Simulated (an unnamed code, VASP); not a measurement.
# Cross-check of BiAs between VASP and the unnamed code, part 2 of 3

Wanted: the spread between two codes on one cell, functional and k mesh. The cell is invented: As first built, before any earlier steps moved the atoms: it takes the AlAs structure with some of its atoms replaced by other elements, volume scaled by an estimate. It may not be a known or stable phase. The cell comes out of the VASP series on this material, whose earlier steps may have relaxed, scaled or displaced it; both programs get it as it stands.

VASP 6.6.1 and the unnamed code.

So far: Starting point; VASP: band structure, PBE0.

**3. The unnamed code: band structure, PBE0**

Level of this step: the unnamed code beside VASP: Kohn-Sham DFT, plane waves, PBE0 (unnamed code).

The unnamed code runs on its default PAW (the set named soft_2) files.

The same cell, functional, mesh and smearing now go to the unnamed code, which takes its cutoff from its data sets.

Input file input.yaml:

```yaml
crystal:
  lattice:
    - [5.0716037739, -9.1e-08, 0.0]
    - [-2.5358025406, 4.3921383167, 0.0]
    - [0.0, 0.0, 6.3422180812]
  atoms:
    - { symbol: Bi, position: [0.33333333, 0.66666667, 0.9681709195] }
    - { symbol: Bi, position: [0.66666667, 0.33333333, 0.4681709195] }
    - { symbol: As, position: [0.33333333, 0.66666667, 0.4078290805] }
    - { symbol: As, position: [0.66666667, 0.33333333, 0.9078290805] }
hamiltonian:
  xc: pbe0
  pseudopotentials: { kind: paw }
kpoints:
  mp_grid: { grid: [3, 3, 2] }
  band_path:
    path:
      - [0.0, 0.0, 0.0]
      - [0.4, 0.0, 0.0]
      - [0.4, 0.2, 0.0]
      - [0.2, 0.2, 0.0]
      - [0.13333, 0.13333, 0.0]
      - [0.0, 0.0, 0.1]
      - [0.0, 0.0, 0.5]
      - [0.4, 0.0, 0.5]
      - [0.4, 0.2, 0.5]
      - [0.2, 0.2, 0.5]
      - [0.5, 0.0, 0.4]
      - [0.33333, 0.33333, 0.0]
      - [0.33333, 0.33333, 0.5]
    npoints: 1
scf:
  occupations: { method: gaussian, width: 0.02 }
  n_extra_bands: 8
output:
  forces: true
  stress: true
  eigenvalues: true
  write_density: true
  write_potential: true
  elf: true
  volumetric_format: npy
```

Command:

```sh
$ dft run input.yaml --threads 4 --pin off --max-ram 9216MiB --backend cpu --events-out ev --progress --plain --runs-dir out
```

Numbers of over 12 decimals in the logs are rounded to 6 here.

The log of the run:

```text
Warning: the atoms were moved onto the symmetric positions of the space group found under crystal.symmetry.tolerance 1.0e-5 (fractional; no operation is sought that the atoms, as they stand in a round, miss by more than twice it, and no atom is moved by as much as it), and the run uses the moved positions. Before a round's move an operation carried an atom to 5.07e-8 Å from where it should land, the largest such dist [...]
Warning: output.stress: scf.convergence.dr2_threshold = 1e-7 eV (the SCF's general default) is looser than the 4e-10 eV advised for a printed stress (1e-10 eV for each atom of the cell: 4). What an SCF threshold leaves in a stress goes as its square root, and in the free energy as the threshold itself, and one threshold admits the most on a small cell: [figures from the program's tests cut] Set scf.convergence.dr2_threshold to 4e-10 eV or tighter. The threshold is an SCF's pass mark: one that does not reach it within its budget of iterations ends unconverged, or closes short of it on a stop that the run arms, and scf.convergence.dr2_threshold's page says what that costs each kind of run
Warning: output.stress: scf.exx.energy_threshold = 1e-6 eV is looser than the 4e-8 eV advised for a stress under a hybrid functional (1e-8 eV for each atom of the cell: 4). Every SCF of the exchange loop can meet its threshold on dr2 while the loop round them stops early: no threshold on dr2 bounds what that leaves in the stress. Set scf.exx.energy_threshold to 4e-8 eV or tighter. The threshold is the loop's pass mark: a loop that does not reach it within its budget of cycles ends unconverged, and scf.exx.energy_threshold's page has the law
scf.n_extra_bands = 8 over 30 filled bands (N_el = 60.0): the run solves 38 bands
Engine: dft, x86_64-unknown-linux-gnu
Pseudopotentials: kind: paw
Pseudopotential: Bi, paw, valence charge 15, recommended cutoff 420 eV (normal), Bi.paw
Pseudopotential: As, paw, valence charge 15, recommended cutoff 420 eV (normal), As.paw
Functional definition: PBE0
  parameter a = 0.25
  parameter kappa = 0.804
  parameter beta = 0.066725
  exchange = (1 - a)*pbe_x(kappa = kappa, mu = beta*pi^2/3) + a*exact_x
  correlation = pbe_c(beta = beta)
Crystal: 4 atoms, lattice volume = 141.274 Å³
Basis set: ecut = 420 eV, 2763 PW (Γ), exchange–correlation on 72×72×90 points (8 copies of the dense FFT grid, shifted against one another)
Bands: 38, of which v1, the nominal top of the filled ones, is band 30 counted from 1 (29 counted from 0)
Symmetry: 12 space group operations
Space group: P63mc (ITA 186), of the structure as read, at distance tolerance 5.2e-5 Å
k-points: 6 of 18
Non-local potential: Bi, projectors of the file, l = 0: 2, l = 1: 2, l = 2: 2, l = 3: 2
Non-local potential: As, projectors of the file, l = 0: 2, l = 1: 2, l = 2: 3, l = 3: 1
PAW form: soft (Blöchl's): semilocal exchange-correlation on the pseudo side does not see the compensation charge
PAW frozen core: Bi, regenerated for the run's functional, and the local potential with it (the file was generated under x = pbe(κ = 0.804, μ = 0.219515), c = pbe(β = 0.066725))
PAW frozen core: As, regenerated for the run's functional, and the local potential with it (the file was generated under x = pbe(κ = 0.804, μ = 0.219515), c = pbe(β = 0.066725))
PAW one-centre angular grid: Bi, 590 points (default); XC on 64 Gauss nodes
PAW one-centre angular grid: As, 590 points (default); XC on 64 Gauss nodes
Initial density: superposition of atomic densities (neutral atoms: chi_scale 0, normalization atom), corrected by the library's trained network
Initial wavefunctions: pseudopotential atomic-orbital guess
Functional: x = pbe(κ = 0.804, μ = 0.219515), c = pbe(β = 0.066725), warm-up for x = 0.75 pbe(κ = 0.804, μ = 0.219515) + 0.25 exact, c = pbe(β = 0.066725)
SCF iter   1: F=—  HF=-34504.890966 eV  |F-HF|=—  |Δ(HF+E_count)|=         —  Δρ=1.77e-3  dr2=4.60e-3  ethr=1.77e-3  ⟨swp⟩=10.0  Hψ=934  notcnv=0
preconditioner: auto → none  [insulator: Δε(μ)=0.564 eV  Ē_g=8.932 eV  σ=0.020 eV  W_gap=1.00  n_scr=22 (ndim 8)  ℏωp=14.0 eV  f_vac=0.138  D(μ)=0.00/eV (n_scr^D=0)]
SCF iter   2: F=—  HF=-34504.893562 eV  |F-HF|=—  |Δ(HF+E_count)|=   2.60e-3  Δρ=8.21e-4  dr2=9.26e-4  ethr=7.67e-6  ⟨swp⟩=5.3  Hψ=751  notcnv=0  defer=5
SCF iter   3: F=—  HF=-34504.894332 eV  |F-HF|=—  |Δ(HF+E_count)|=   7.70e-4  Δρ=3.50e-4  dr2=3.32e-4  ethr=1.54e-6  ⟨swp⟩=3.7  Hψ=520  notcnv=0  defer=2
iter 4 solved again at ethr=3.28e-8 eV; its pass at ethr=5.53e-7 eV (dr2=1.97e-5 eV) is discarded
SCF iter   4: F=-34504.894296 eV  HF=-34504.894295 eV  |F-HF|=1.71e-6  |Δ(HF+E_count)|=   3.75e-5  Δρ=1.12e-4  dr2=2.03e-5  ethr=3.28e-8  ⟨swp⟩=3.3  Hψ=969  notcnv=0  defer=1
SCF 1 stopped early in 4 iterations: F = -34504.894296 eV  dr2 = 2.03e-5
  greatest PAW one-centre occupation: 0.999 electrons in one spin orbital (limit 2), on the As atom at site 2 (counted from 0), in its partial waves of l = 2
Initial density: handed on by an earlier stage of this run
Initial wavefunctions: those handed on with the density
Functional: x = 0.75 pbe(κ = 0.804, μ = 0.219515) + 0.25 exact, c = pbe(β = 0.066725)
Frozen-core exchange: fock
SCF iter   1: F=—  HF=-34508.020269 eV  |F-HF|=—  |Δ(HF+E_count)|=         —  Δρ=4.43e-3  dr2=1.54e-2  ethr=3.38e-7  ⟨swp⟩=10.5  Hψ=1278  notcnv=0
preconditioner: auto → none  [insulator: Δε(μ)=1.333 eV  Ē_g=10.712 eV  σ=0.020 eV  W_gap=1.00  n_scr=22 (ndim 8)  ℏωp=14.0 eV  f_vac=0.145  D(μ)=0.00/eV (n_scr^D=0)]
SCF iter   2: F=—  HF=-34508.007649 eV  |F-HF|=—  |Δ(HF+E_count)|=   1.26e-2  Δρ=1.98e-3  dr2=4.62e-3  ethr=3.38e-7  ⟨swp⟩=4.7  Hψ=842  notcnv=0
SCF iter   3: F=—  HF=-34508.007047 eV  |F-HF|=—  |Δ(HF+E_count)|=   6.02e-4  Δρ=7.79e-4  dr2=3.32e-3  ethr=3.38e-7  ⟨swp⟩=4.2  Hψ=667  notcnv=0
SCF iter   4: F=—  HF=-34508.023752 eV  |F-HF|=—  |Δ(HF+E_count)|=   1.67e-2  Δρ=8.79e-4  dr2=9.11e-4  ethr=3.38e-7  ⟨swp⟩=4.3  Hψ=856  notcnv=0
SCF iter   5: F=—  HF=-34508.023524 eV  |F-HF|=—  |Δ(HF+E_count)|=   2.28e-4  Δρ=1.85e-4  dr2=2.16e-4  ethr=3.38e-7  ⟨swp⟩=3.3  Hψ=590  notcnv=0
SCF iter   6: F=—  HF=-34508.024251 eV  |F-HF|=—  |Δ(HF+E_count)|=   7.27e-4  Δρ=1.71e-4  dr2=7.41e-5  ethr=5.49e-8  ⟨swp⟩=4.2  Hψ=594  notcnv=0
SCF iter   7: F=—  HF=-34508.024329 eV  |F-HF|=—  |Δ(HF+E_count)|=   7.81e-5  Δρ=1.03e-4  dr2=2.97e-5  ethr=5.49e-8  ⟨swp⟩=3.2  Hψ=448  notcnv=0
SCF iter   8: F=-34508.024330 eV  HF=-34508.024330 eV  |F-HF|=7.84e-8  |Δ(HF+E_count)|=   1.39e-6  Δρ=1.03e-5  dr2=1.21e-6  ethr=4.22e-8  ⟨swp⟩=3.2  Hψ=465  notcnv=0
SCF 2 stopped early in 8 iterations: F = -34508.024330 eV  dr2 = 1.21e-6
  Residual-converged pass: ⟨swp⟩=4.2  Hψ=768  notcnv=0  max |occ|·‖R‖ = 6.4e-6 eV (tolerance 6.7e-6 eV)  dr2=1.22e-6  dr2_onsite=5.35e-8  max |Δocc| = 0.0e0
  greatest PAW one-centre occupation: 0.999 electrons in one spin orbital (limit 2), on the As atom at site 3 (counted from 0), in its partial waves of l = 2
hybrid outer 1: dexx = +2.248e-2 eV, tail = 9.94e-5 eV
Frozen-core exchange: fock
SCF iter   1: F=—  HF=-34508.024577 eV  |F-HF|=—  |Δ(HF+E_count)|=         —  Δρ=4.25e-5  dr2=1.48e-6  ethr=8.28e-7  ⟨swp⟩=4.0  Hψ=504  notcnv=0
preconditioner: auto → none  [insulator: Δε(μ)=1.339 eV  Ē_g=10.717 eV  σ=0.020 eV  W_gap=1.00  n_scr=22 (ndim 8)  ℏωp=14.0 eV  f_vac=0.144  D(μ)=0.00/eV (n_scr^D=0)]
SCF iter   2: F=—  HF=-34508.024580 eV  |F-HF|=—  |Δ(HF+E_count)|=   2.96e-6  Δρ=2.71e-5  dr2=7.76e-7  ethr=2.04e-9  ⟨swp⟩=4.5  Hψ=772  notcnv=0
SCF iter   3: F=—  HF=-34508.024580 eV  |F-HF|=—  |Δ(HF+E_count)|=   1.63e-7  Δρ=1.06e-5  dr2=1.10e-7  ethr=1.25e-9  ⟨swp⟩=3.0  Hψ=444  notcnv=0
SCF iter   4: F=—  HF=-34508.024580 eV  |F-HF|=—  |Δ(HF+E_count)|=   1.20e-8  Δρ=3.92e-6  dr2=1.59e-8  ethr=1.55e-10  ⟨swp⟩=3.3  Hψ=464  notcnv=0  defer=6
SCF iter   5: F=—  HF=-34508.024580 eV  |F-HF|=—  |Δ(HF+E_count)|=   8.14e-9  Δρ=1.87e-6  dr2=1.09e-8  ethr=2.58e-11  ⟨swp⟩=4.7  Hψ=556  notcnv=0  defer=3
SCF iter   6: F=-34508.024580 eV  HF=-34508.024580 eV  |F-HF|=6.55e-11  |Δ(HF+E_count)|=   1.51e-9  Δρ=2.87e-7  dr2=8.00e-11  ethr=1.58e-11  ⟨swp⟩=3.2  Hψ=461  notcnv=0  defer=1
SCF 3 converged in 6 iterations: F = -34508.024580 eV  dr2 = 8.00e-11
  Residual-converged pass: ⟨swp⟩=4.0  Hψ=611  notcnv=0  max |occ|·‖R‖ = 6.1e-7 eV (tolerance 6.3e-7 eV)  dr2=8.55e-11  dr2_onsite=2.64e-11  max |Δocc| = 0.0e0
hybrid outer 2: dexx = +1.353e-6 eV, tail = 4.90e-8 eV, Δε = 1.72e-3 eV (about 7.12e-5 eV left of the loop's levels), ΔF = 5.88e-3 eV/Å (tail 9.84e-4)
NSCF: frozen V_eff on 13 k-points
hybrid SCF converged: 2 outer / 14 inner (+4 warm-up), last move |dexx| = 1.35e-6 eV, tail = 4.90e-8 eV
Stability not checked: this state was not tested for a lower state beside it, because the functional holds exact exchange (a hybrid, or Hartree-Fock), whose exchange loop this test does not read (fock_operator; see scf.lower_state_search)
Free energy (F): -34508.024580 eV
Frozen-core exchange: fock
Harris-Foulkes:  -34508.024580 eV  (|F-HF|=6.55e-11)
Internal energy: -34508.024580 eV  (E = F + TS)
E sigma→0 (E₀):  -34508.024580 eV
Fermi energy:    7.371599 eV
--- Per-component energies (eV) ---
  E_band       = -1008.933213
  E_kinetic    = 801.955833
  E_local      = -7783.222403  (includes V_loc(G=0)·N_el)
  E_nonlocal   = -219.026835
  E_hartree    = 3452.660350
  E_xc         = -353.577915
  E_vxc        = -342.320785  (∫ρ·V_xc dr)
  E_exx        = -215.906216  (= α·E_x^exact, valence–valence)
  E_paw        = -24886.667410  (= ΣΔE_a)
  E_vpaw       = 60.172327  (= ΣTr[D̂ρ^β])
  E_aug_tail   = -0.000851  (compensation charges beyond the density's cutoff)
  E_ewald      = -5303.040473
  E_core_change = -1.198660  (= ΣΔE_core)
  E_smearing   = -0.000000  (= −TS)
  E_closure    = -0.000000  (closes the sum)
  Σ components = -34508.024580   (vs F -34508.024580, Δ=0.00e0)
--- Forces (eV/Å), atoms counted from 1 ---
  atom   1  Bi     0.00000000     0.00000000     0.32338537
  atom   2  Bi    -0.00000000    -0.00000000     0.32338537
  atom   3  As     0.00000000    -0.00000000    -0.32364575
  atom   4  As    -0.00000000     0.00000000    -0.32364575
  max |Σ_I F_I| component: 5.21e-4 eV/Å
--- Stress (GPa, compression-positive) ---
       -3.234019       0.000000       0.000000
       -0.000000      -3.234019       0.000000
        0.000000       0.000000       2.059529
  P = ⅓ Tr σ = -1.4695 GPa (-14.695 kbar)
--- Band table (eV; the first three rows and the last of 6) ---
  k-point 0: bands = [... 26 lower, 3.0822, 4.9317, 4.9754, 4.9754, 8.0413, 8.0413, 10.3366, 10.3366, ... 4 higher]
  k-point 1: bands = [... 26 lower, 3.8654, 3.8654, 4.5490, 4.5490, 8.9959, 8.9959, 8.9959, 8.9959, ... 4 higher]
  k-point 2: bands = [... 26 lower, 3.6769, 4.2707, 4.3614, 6.0337, 8.7453, 9.7493, 10.7768, 11.6256, ... 4 higher]
  k-point 5: bands = [... 26 lower, 4.8871, 4.8871, 6.5960, 6.5960, 8.5930, 8.5930, 9.1265, 9.1265, ... 4 higher]
```

Wall time 50 s (4 threads of Intel Xeon 6975P-C (Granite Rapids), shared host); peak memory 1.2 GiB.

In the SCF lines HF is the Harris–Foulkes energy and dr2 the Hartree energy of the density residual, in eV; the loop may stop once dr2 is under the threshold and the program's other checks hold. Hψ counts applications of the Hamiltonian.

**4. Differences**

Known differences besides the PAW data sets themselves: exact exchange at q = 0 is treated differently, which shows on coarse meshes; VASP keeps PBE cores, the unnamed code makes them for the functional; the data sets hold 60 valence electrons in the unnamed code (default PAW (the set named soft_2) files) and 40 in VASP; the cutoff is 420 eV in the unnamed code and 400 eV in VASP; VASP takes a coarser grid for exact exchange (PRECFOCK = Fast). Total energies have different zeros and are not compared.

Both answers:

```
                     quantity  unnamed  VASP  difference
gap over the path points (eV)   0.666  0.703      -0.037
```

Forces (eV/Å; atoms numbered as in POSCAR):

```
atom       unnamed x, y, z          VASP x, y, z
 Bi1   0.000, 0.000, 0.323   0.000, 0.000, 0.313
 Bi2   0.000, 0.000, 0.323   0.000, 0.000, 0.313
 As3  0.000, 0.000, -0.324  0.000, 0.000, -0.313
 As4  0.000, 0.000, -0.324  0.000, 0.000, -0.313
```

Levels at points of the path, from each program's valence-band top (eV; 4 filled, then empty):

```
k (reciprocal lattice)                                 unnamed                                    VASP
     0.000 0.000 0.000  -4.18 -2.33 -2.29 -2.29 0.78 0.78 3.07  -4.14 -2.38 -2.29 -2.29 0.84 0.84 3.08
     0.400 0.000 0.000  -3.85 -3.00 -2.99 -1.13 1.97 2.83 3.85  -3.85 -3.00 -2.97 -1.12 2.00 2.88 3.88
     0.400 0.200 0.000   -4.30 -3.58 -1.76 0.00 1.40 2.97 3.15   -4.29 -3.56 -1.73 0.00 1.46 3.03 3.16
     0.200 0.200 0.000  -3.59 -3.26 -2.35 -0.59 0.82 2.77 2.97  -3.59 -3.24 -2.32 -0.57 0.87 2.81 3.00
     0.133 0.133 0.000  -3.10 -3.00 -2.81 -1.38 0.67 1.91 2.93  -3.07 -3.01 -2.79 -1.36 0.70 1.96 2.96
     0.000 0.000 0.100  -4.15 -2.36 -2.36 -2.16 0.82 0.82 2.98  -4.11 -2.35 -2.35 -2.17 0.88 0.88 3.00
     0.000 0.000 0.500  -3.40 -3.40 -2.72 -2.72 1.73 1.73 1.73  -3.36 -3.36 -2.75 -2.75 1.76 1.76 1.76
     0.400 0.000 0.500  -3.02 -3.02 -1.84 -1.84 1.26 1.26 3.09  -3.02 -3.02 -1.83 -1.83 1.32 1.32 3.15
     0.400 0.200 0.500  -2.50 -2.50 -1.04 -1.04 1.08 1.08 2.44  -2.50 -2.50 -1.03 -1.03 1.15 1.15 2.48
     0.200 0.200 0.500  -2.82 -2.82 -1.36 -1.36 1.06 1.06 2.23  -2.82 -2.82 -1.33 -1.33 1.11 1.11 2.29
```

The forces differ by 6.2 meV/Å r.m.s., which is 3.4 % of the r.m.s. force of 0.18 eV/Å (both taken over all components). Among the levels compared (up to four filled and three empty ones at each point), filled levels agree within 43 meV and empty ones within 68 meV.

**5. The unnamed code: band structure, HSEsol**

The same path points are solved in both programs, so levels can be compared one by one.

The cell comes out of the VASP series on this material, whose earlier steps may have relaxed, scaled or displaced it; both programs get it as it stands.

Changes to input.yaml since step 3:

```diff
@@ -11,3 +11,6 @@
 hamiltonian:
-  xc: pbe0
+  xc:
+    exchange: hjs_pbesol
+    correlation: pbesol
+    exx: { coeff: 0.25, omega: 0.2 }
   pseudopotentials: { kind: paw }
@@ -21,3 +24,3 @@
       - [0.2, 0.2, 0.0]
-      - [0.13333, 0.13333, 0.0]
+      - [0.06667, 0.06667, 0.0]
       - [0.0, 0.0, 0.1]
```

The log of the run:

```text
[...]
Crystal: 4 atoms, lattice volume = 141.274 Å³
Basis set: ecut = 420 eV, 2763 PW (Γ), exchange–correlation on 72×72×90 points (8 copies of the dense FFT grid, shifted against one another)
Bands: 38, of which v1, the nominal top of the filled ones, is band 30 counted from 1 (29 counted from 0)
Symmetry: 12 space group operations
[...]
k-points: 6 of 18
[...]
P = ⅓ Tr σ = -2.7144 GPa (-27.144 kbar)
--- Band table (eV; the first three rows and the last of 6) ---
  k-point 0: bands = [... 26 lower, 3.3151, 5.1301, 5.1996, 5.1996, 7.5950, 7.5950, 9.8853, 9.8853, ... 4 higher]
  k-point 1: bands = [... 26 lower, 4.0940, 4.0940, 4.7839, 4.7839, 8.5475, 8.5475, 8.5475, 8.5475, ... 4 higher]
  k-point 2: bands = [... 26 lower, 3.8991, 4.4824, 4.5955, 6.2117, 8.3044, 9.2903, 10.3086, 11.1407, ... 4 higher]
  k-point 5: bands = [... 26 lower, 5.1186, 5.1186, 6.7385, 6.7385, 8.1578, 8.1578, 8.6825, 8.6825, ... 4 higher]
[key lines of the parts left out:]
Free energy (F): -34222.499161 eV
Fermi energy:    7.223154 eV
```

Run time: 53 s. Hardware: 4 threads; peak memory 1.2 GiB; 3 min of CPU time.

[end of part 2 of 3]

[Lines on the potential files, build, host, timing and source positions are cut from VASP's logs without a mark.]

[Logs are printed without paths, hosts, clocks, repeated set-up lines and the standing remarks that a program may print on its own settings, such as how far it seeks lower states.]

[Hosts, paths, dates, database ids (printed as entryN), source tags and the programs' standing remarks are cut or masked in the printed files.]
